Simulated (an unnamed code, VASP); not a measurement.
# Cross-check of MoP between VASP and the unnamed code, part 2 of 2

Aim: how closely do two programs agree when they are given the same cell, functional and k mesh? The cell is taken from a series of runs on this material, whose earlier steps may have relaxed, scaled, displaced or heated it; both programs get it as it stands.

VASP 6.6.1 and the unnamed code.

So far: Set-up; VASP: zone-centre phonons, LDA.

### Step 3. The unnamed code: zone-centre phonons, LDA

Level of this step: the unnamed code beside VASP: Kohn-Sham DFT, plane waves, LDA (unnamed code).

The unnamed code runs on its default PAW (the set named soft_2) files.

The same cell, functional (in two slightly different forms), mesh and smearing now go to the unnamed code, which takes its cutoff from its data sets.

input.yaml

```yaml
crystal:
  lattice:
    - [3.1911527503, 0.0, 0.0]
    - [-1.5955763752, 2.7636193491, 0.0]
    - [0.0, 0.0, 3.1566120068]
  atoms:
    - { symbol: Mo, position: [0.0, 0.0, 0.0] }
    - { symbol: P, position: [0.3333333333, 0.6666666667, 0.5] }
kpoints:
  mp_grid: { grid: [15, 15, 12] }
hamiltonian:
  xc: lda
scf:
  occupations: { method: methfessel_paxton, width: 0.15 }
output:
  eigenvalues: true
phonons:
  method: dfpt
  qmesh: [3, 3, 4]
  temperatures: { t_max: 1000, t_step: 50 }
  qpath:
    path:
      - [[0.0, 0.0, 0.0], [0.5, 0.0, 0.0], [0.33333333, 0.33333333, 0.0], [0.0, 0.0, 0.0], [0.0, 0.0, 0.5], [0.5, 0.0, 0.5], [0.33333333, 0.33333333, 0.5], [0.0, 0.0, 0.5]]
      - [[0.5, 0.0, 0.5], [0.5, 0.0, 0.0]]
      - [[0.33333333, 0.33333333, 0.5], [0.33333333, 0.33333333, 0.0]]
    npoints: 10
```

The run is started by

```console
> dft run input.yaml --threads 4 --pin off --max-ram 7168MiB --backend cpu --events-out ev --progress --plain --runs-dir out
```

Numbers of over 12 decimals in the logs are rounded to 6 here.

The log of the run:

```text
Engine: dft, aarch64-unknown-linux-gnu
Pseudopotentials: kind: paw
Pseudopotential: Mo, paw, valence charge 14, recommended cutoff 420 eV (normal), Mo.paw
Pseudopotential: P, paw, valence charge 5, recommended cutoff 420 eV (normal), P.paw
Functional definition: SPW92
  exchange = slater_x
  correlation = pw_c
Crystal: 2 atoms, lattice volume = 27.839 Å³
Basis set: ecut = 420 eV, 551 PW (Γ), exchange–correlation on 48×48×48 points (8 copies of the dense FFT grid, shifted against one another)
Bands: 14, of which v1, the nominal top of the filled ones, is band 10 counted from 1 (9 counted from 0)
Symmetry: 12 space group operations
k-points: 189 of 2700 (time reversal used)
Non-local potential: Mo, projectors of the file, l = 0: 3, l = 1: 2, l = 2: 2, l = 3: 1
Non-local potential: P, projectors of the file, l = 0: 2, l = 1: 2, l = 2: 2
PAW form: soft (Blöchl's): semilocal exchange-correlation on the pseudo side does not see the compensation charge
PAW frozen core: Mo, regenerated for the run's functional, and the local potential with it (the file was generated under x = pbe(κ = 0.804, μ = 0.219515), c = pbe(β = 0.066725))
PAW frozen core: P, regenerated for the run's functional, and the local potential with it (the file was generated under x = pbe(κ = 0.804, μ = 0.219515), c = pbe(β = 0.066725))
PAW one-centre angular grid: Mo, 590 points (default); XC on 64 Gauss nodes
PAW one-centre angular grid: P, 110 points (default); XC on 64 Gauss nodes
Initial density: superposition of atomic densities (neutral atoms: chi_scale 0, normalization atom), corrected by the library's trained network
Initial wavefunctions: pseudopotential atomic-orbital guess
Functional: x = slater, c = lda
SCF iter   1: F=—  HF=-5570.383766 eV  |F-HF|=—  |Δ(HF+E_count)|=         —  Δρ=9.05e-3  dr2=8.98e-3  ethr=1.77e-3  ⟨swp⟩=5.0  Hψ=15534  notcnv=0
preconditioner: auto → none  [metal: Δε(μ)=0.021 eV  Ē_g=9.029 eV  σ=0.150 eV  W_gap=0.12  n_scr=8 (ndim 8)  ℏωp=23.3 eV  f_vac=0.000  D(μ)=1.03/eV (n_scr^D=8)  sad-step TF]
SCF iter   2: F=—  HF=-5570.382832 eV  |F-HF|=—  |Δ(HF+E_count)|=   9.35e-4  S|Δr|=    0.00e0  Δρ=5.11e-3  dr2=3.17e-3  ethr=4.73e-5  ⟨swp⟩=1.0  Hψ=4158  notcnv=0
SCF iter   3: F=—  HF=-5570.382402 eV  |F-HF|=—  |Δ(HF+E_count)|=   4.30e-4  S|Δr|=    0.00e0  Δρ=2.75e-4  dr2=1.63e-5  ethr=1.67e-5  ⟨swp⟩=2.4  Hψ=3477  notcnv=0
SCF iter   4: F=—  HF=-5570.382399 eV  |F-HF|=—  |Δ(HF+E_count)|=   3.01e-6  S|Δr|=    0.00e0  Δρ=6.74e-5  dr2=7.35e-7  ethr=8.59e-8  ⟨swp⟩=2.0  Hψ=4296  notcnv=0
SCF iter   5: F=—  HF=-5570.382399 eV  |F-HF|=—  |Δ(HF+E_count)|=   2.14e-7  S|Δr|=    0.00e0  Δρ=1.64e-5  dr2=4.62e-8  ethr=3.87e-9  ⟨swp⟩=3.0  Hψ=4449  notcnv=0
SCF iter   6: F=—  HF=-5570.382399 eV  |F-HF|=—  |Δ(HF+E_count)|=   1.02e-8  S|Δr|=    0.00e0  Δρ=4.06e-6  dr2=3.93e-9  ethr=2.43e-10  ⟨swp⟩=1.9  Hψ=3825  notcnv=0
SCF iter   7: F=—  HF=-5570.382399 eV  |F-HF|=—  |Δ(HF+E_count)|=  9.98e-10  S|Δr|=    0.00e0  Δρ=6.61e-7  dr2=1.24e-10  ethr=2.07e-11  ⟨swp⟩=2.7  Hψ=4047  notcnv=0
SCF iter   8: F=-5570.382399 eV  HF=-5570.382399 eV  |F-HF|=1.82e-12  |Δ(HF+E_count)|=  2.55e-11  S|Δr|=    0.00e0  Δρ=5.36e-8  dr2=5.02e-13  ethr=1.00e-12  ⟨swp⟩=6.8  Hψ=11536  notcnv=0
SCF 1 converged in 8 iterations: F = -5570.382399 eV  dr2 = 5.02e-13
  greatest PAW one-centre occupation: 0.999 electrons in one spin orbital (limit 2), on the Mo atom at site 0 (counted from 0), in its partial waves of l = 0
phonons: the bands overlap, so this run is a metal and interpolates without the dipole-dipole term. If the crystal is really an insulator or semiconductor, its LO-TO splitting is missing
NSCF: frozen V_eff on 189 k-points
NSCF: frozen V_eff on 448 k-points
DFPT response loops at q = (0, 0, 0) (fractional): preconditioner auto → Kerker (q_TF=auto, 2.560 Å⁻¹) (partly filled bands, converged f_vac=0.000); β = 1.00, the filter's whole step (`scf.mixing.beta` (0.50) is not read by the response loops under this deck's `scf.mixing.preconditioner`; to damp them name `kerker` or `kerker_dos`, under which they read `scf.mixing.beta`, and type it under 1.00, their step now; both keys bind the ground state too); Broyden in place of MSR1
NSCF: frozen V_eff on 1536 k-points
DFPT response loops at q = (0, 0, 0.25) (fractional): mixed as the last ones told, above
NSCF: frozen V_eff on 896 k-points
DFPT response loops at q = (0, 0, -0.5) (fractional): mixed as the last ones told, above
NSCF: frozen V_eff on 1680 k-points
DFPT response loops at q = (0, 0.333333, 0) (fractional): mixed as the last ones told, above
NSCF: frozen V_eff on 2880 k-points
DFPT response loops at q = (0, 0.333333, 0.25) (fractional): mixed as the last ones told, above
NSCF: frozen V_eff on 1680 k-points
DFPT response loops at q = (0, 0.333333, -0.5) (fractional): mixed as the last ones told, above
NSCF: frozen V_eff on 1680 k-points
DFPT response loops at q = (0.333333, 0.333333, 0) (fractional): mixed as the last ones told, above
NSCF: frozen V_eff on 2880 k-points
DFPT response loops at q = (0.333333, 0.333333, 0.25) (fractional): mixed as the last ones told, above
NSCF: frozen V_eff on 1680 k-points
DFPT response loops at q = (0.333333, 0.333333, -0.5) (fractional): mixed as the last ones told, above
SCF converged after 8 iterations
Stability not checked: this state was not tested for a lower state beside it, because cold or Methfessel-Paxton smearing, or corrected tetrahedra, fill the levels in a way that the test cannot read (fill_not_monotonic; see scf.lower_state_search)
Free energy (F): -5570.382399 eV
Harris-Foulkes:  -5570.382399 eV  (|F-HF|=1.82e-12)
Internal energy: -5570.380971 eV  (E = F + TS)
E sigma→0 (E₀):  -5570.382042 eV
Entropy (-TS):   -0.001427 eV (-0.714 meV/atom)
Fermi energy:    17.642772 eV
--- Per-component energies (eV) ---
  E_band       = -55.434477
  E_kinetic    = 520.309560
  E_local      = -1010.832730  (includes V_loc(G=0)·N_el)
  E_nonlocal   = 183.038325
  E_hartree    = 351.179654
  E_xc         = -247.085041
  E_vxc        = -294.088740  (∫ρ·V_xc dr)
  E_paw        = -3629.925765  (= ΣΔE_a)
  E_vpaw       = -156.220251  (= ΣTr[D̂ρ^β])
  E_aug_tail   = 0.000032  (compensation charges beyond the density's cutoff)
  E_ewald      = -1737.655172
  E_core_change = 0.590168  (= ΣΔE_core)
  E_smearing   = -0.001427  (= −TS)
  E_closure    = -0.000000  (closes the sum)
  Σ components = -5570.382399   (vs F -5570.382399, Δ=0.00e0)
--- Band table (eV; the first three rows and the last of 189) ---
  k-point 0: bands = [... 6 lower, 14.2289, 14.2289, 16.9961, 17.9432, 17.9432, 21.9091, 21.9091, 23.2450]
  k-point 1: bands = [... 6 lower, 14.2837, 14.2837, 16.9279, 17.6391, 17.6391, 22.1547, 22.1547, 23.3373]
  k-point 2: bands = [... 6 lower, 14.4379, 14.4379, 16.9478, 16.9991, 16.9991, 22.3871, 22.3871, 23.5958]
  k-point 188: bands = [... 6 lower, 11.8460, 14.4284, 16.2552, 19.2363, 21.1654, 21.9783, 22.0569, 22.7691]
--- Phonons (Γ-DFPT): 4 representative perturbations + reference (Σ response iterations 12) ---
  ASR residual: 3.971e-5 → 0.000e0 eV/Å²; symmetrization residual: 2.790e-6 eV/Å²
  ASR residual per site (eV/Å²): 3.97e-5 8.96e-6
  Γ frequencies (cm⁻¹): 0.00 0.00 0.00 411.80 411.80 412.66
--- Phonons (arbitrary-q DFPT): 9 irreducible q on the 3×3×4 mesh ---
  q = [0.0000, 0.0000, 0.0000] (star 1, of the zone-centre solve; hermiticity 3.81e-7, symmetrization 2.95e-11): -0.00 0.00 0.00 411.80 411.80 412.66
  q = [0.0000, 0.0000, 0.2500] (star 2, 4 solved perturbations in 2184 linear systems a pass and spin channel, the states on 768 of 2700 k-point pairs; hermiticity 8.34e-8, symmetrization 6.86e-10): 126.08 126.08 201.90 372.62 372.62 431.79
  q = [0.0000, 0.0000, -0.5000] (star 1, 4 solved perturbations in 1274 linear systems a pass and spin channel, the states on 448 of 2700 k-point pairs; hermiticity 1.20e-9, symmetrization 6.02e-10): 203.71 203.71 279.43 308.48 308.48 456.64
  q = [0.0000, 0.3333, 0.0000] (star 6, 6 solved perturbations on 840 of 2700 k-point pairs; hermiticity 3.82e-7, symmetrization 2.34e-10): 119.30 175.64 217.40 372.31 397.24 445.62
  q = [0.0000, 0.3333, 0.2500] (star 12, 6 solved perturbations on 1440 of 2700 k-point pairs; hermiticity 4.70e-7, symmetrization 1.36e-10): 162.49 169.46 263.05 367.91 392.24 416.01
  q = [0.0000, 0.3333, -0.5000] (star 6, 6 solved perturbations on 840 of 2700 k-point pairs; hermiticity 2.61e-7, symmetrization 7.70e-11): 182.92 223.54 251.48 338.88 386.76 426.17
  q = [0.3333, 0.3333, 0.0000] (star 2, 4 solved perturbations in 2324 linear systems a pass and spin channel, the states on 840 of 2700 k-point pairs; hermiticity 3.06e-7, symmetrization 3.74e-8): 185.27 214.97 223.10 354.64 391.58 430.84
  q = [0.3333, 0.3333, 0.2500] (star 4, 4 solved perturbations in 3984 linear systems a pass and spin channel, the states on 1440 of 2700 k-point pairs; hermiticity 2.50e-7, symmetrization 4.38e-8): 201.07 212.56 260.95 383.03 387.59 392.35
  q = [0.3333, 0.3333, -0.5000] (star 2, 4 solved perturbations in 2324 linear systems a pass and spin channel, the states on 840 of 2700 k-point pairs; hermiticity 1.63e-7, symmetrization 5.91e-10): 188.27 231.03 246.47 382.48 398.44 408.18
  sum rule: each row above includes the acoustic sum rule's correction from the zone centre's row sums; it moved no ω² by more than (0.34 cm⁻¹)²
  mesh force constants: q→R imaginary residual 0.00e0; ASR residual 3.971e-5 → 0.000e0 eV/Å²; symmetrization residual 1.776e-14 eV/Å²
  interpolated dispersion: 93 rows × 6 modes
  density of states and harmonic sums: on the 24×24×20 q-mesh, interpolated from the force constants of a 3×3×4 supercell (no non-analytic term)
  largest difference from the sums on the solved wave vectors: F 1.79e-2 eV, S 2.51e-5 and C_V 7.16e-6 eV/K
  zero-point energy: 0.109424 eV/cell   skipped modes (ω ≤ 0): 3   left out of the sums: 4.34e-5 of the cell's modes: C_V's classical limit lies that fraction below 3 k_B per atom; for a crystal, a wire or a layer, F and S can be off by more, and a phonons.interpolated_qmesh denser along its periods is the remedy for the sampling
```

Wall time 3.5 min (4 threads of Arm Neoverse V2, shared host); peak memory 1.5 GiB.

### Step 4. Comparison

Known differences besides the potentials themselves: VASP's run holds the zone centre alone; the cutoff is 420 eV in the unnamed code and 500 eV in VASP; VASP's log shows a relativistic correction to its local exchange, the unnamed code's none. Total energies have different zeros and are not compared.

The two programs side by side:

| quantity | unnamed code | VASP | difference |
| --- | --- | --- | --- |
| optical mode 1 to 2 (cm⁻¹) | 411.8 | 412.1 | -0.08 % |
| optical mode 3 (cm⁻¹) | 412.7 | 413.4 | -0.19 % |

Modes are paired by rising frequency, not by their patterns, so a pair may set unlike modes beside each other; they are those without the splitting of longitudinal modes.

### Step 5. Results

```
r.m.s. difference of the optical zone-centre modes, each program's sorted by frequency (zone-centre phonons, LDA) : 0.53 cm⁻¹
```

What this shows: The r.m.s. difference of the optical zone-centre modes, each program's sorted by frequency is 0.53 cm⁻¹ (zone-centre phonons, LDA). How closely two codes agree says nothing of how well the functional describes the real material.

[Lines on the potential files, build, host, timing and source positions are cut from VASP's logs without a mark.]

[Logs are printed without paths, hosts, clocks, repeated set-up lines and the standing remarks that a program may print on its own settings, such as how far it seeks lower states.]

[Hosts, paths, dates, database ids (printed as entryN), source tags and the programs' standing remarks are cut or masked in the printed files.]

[VASP runs that did not converge can be left out without a line of their own.]
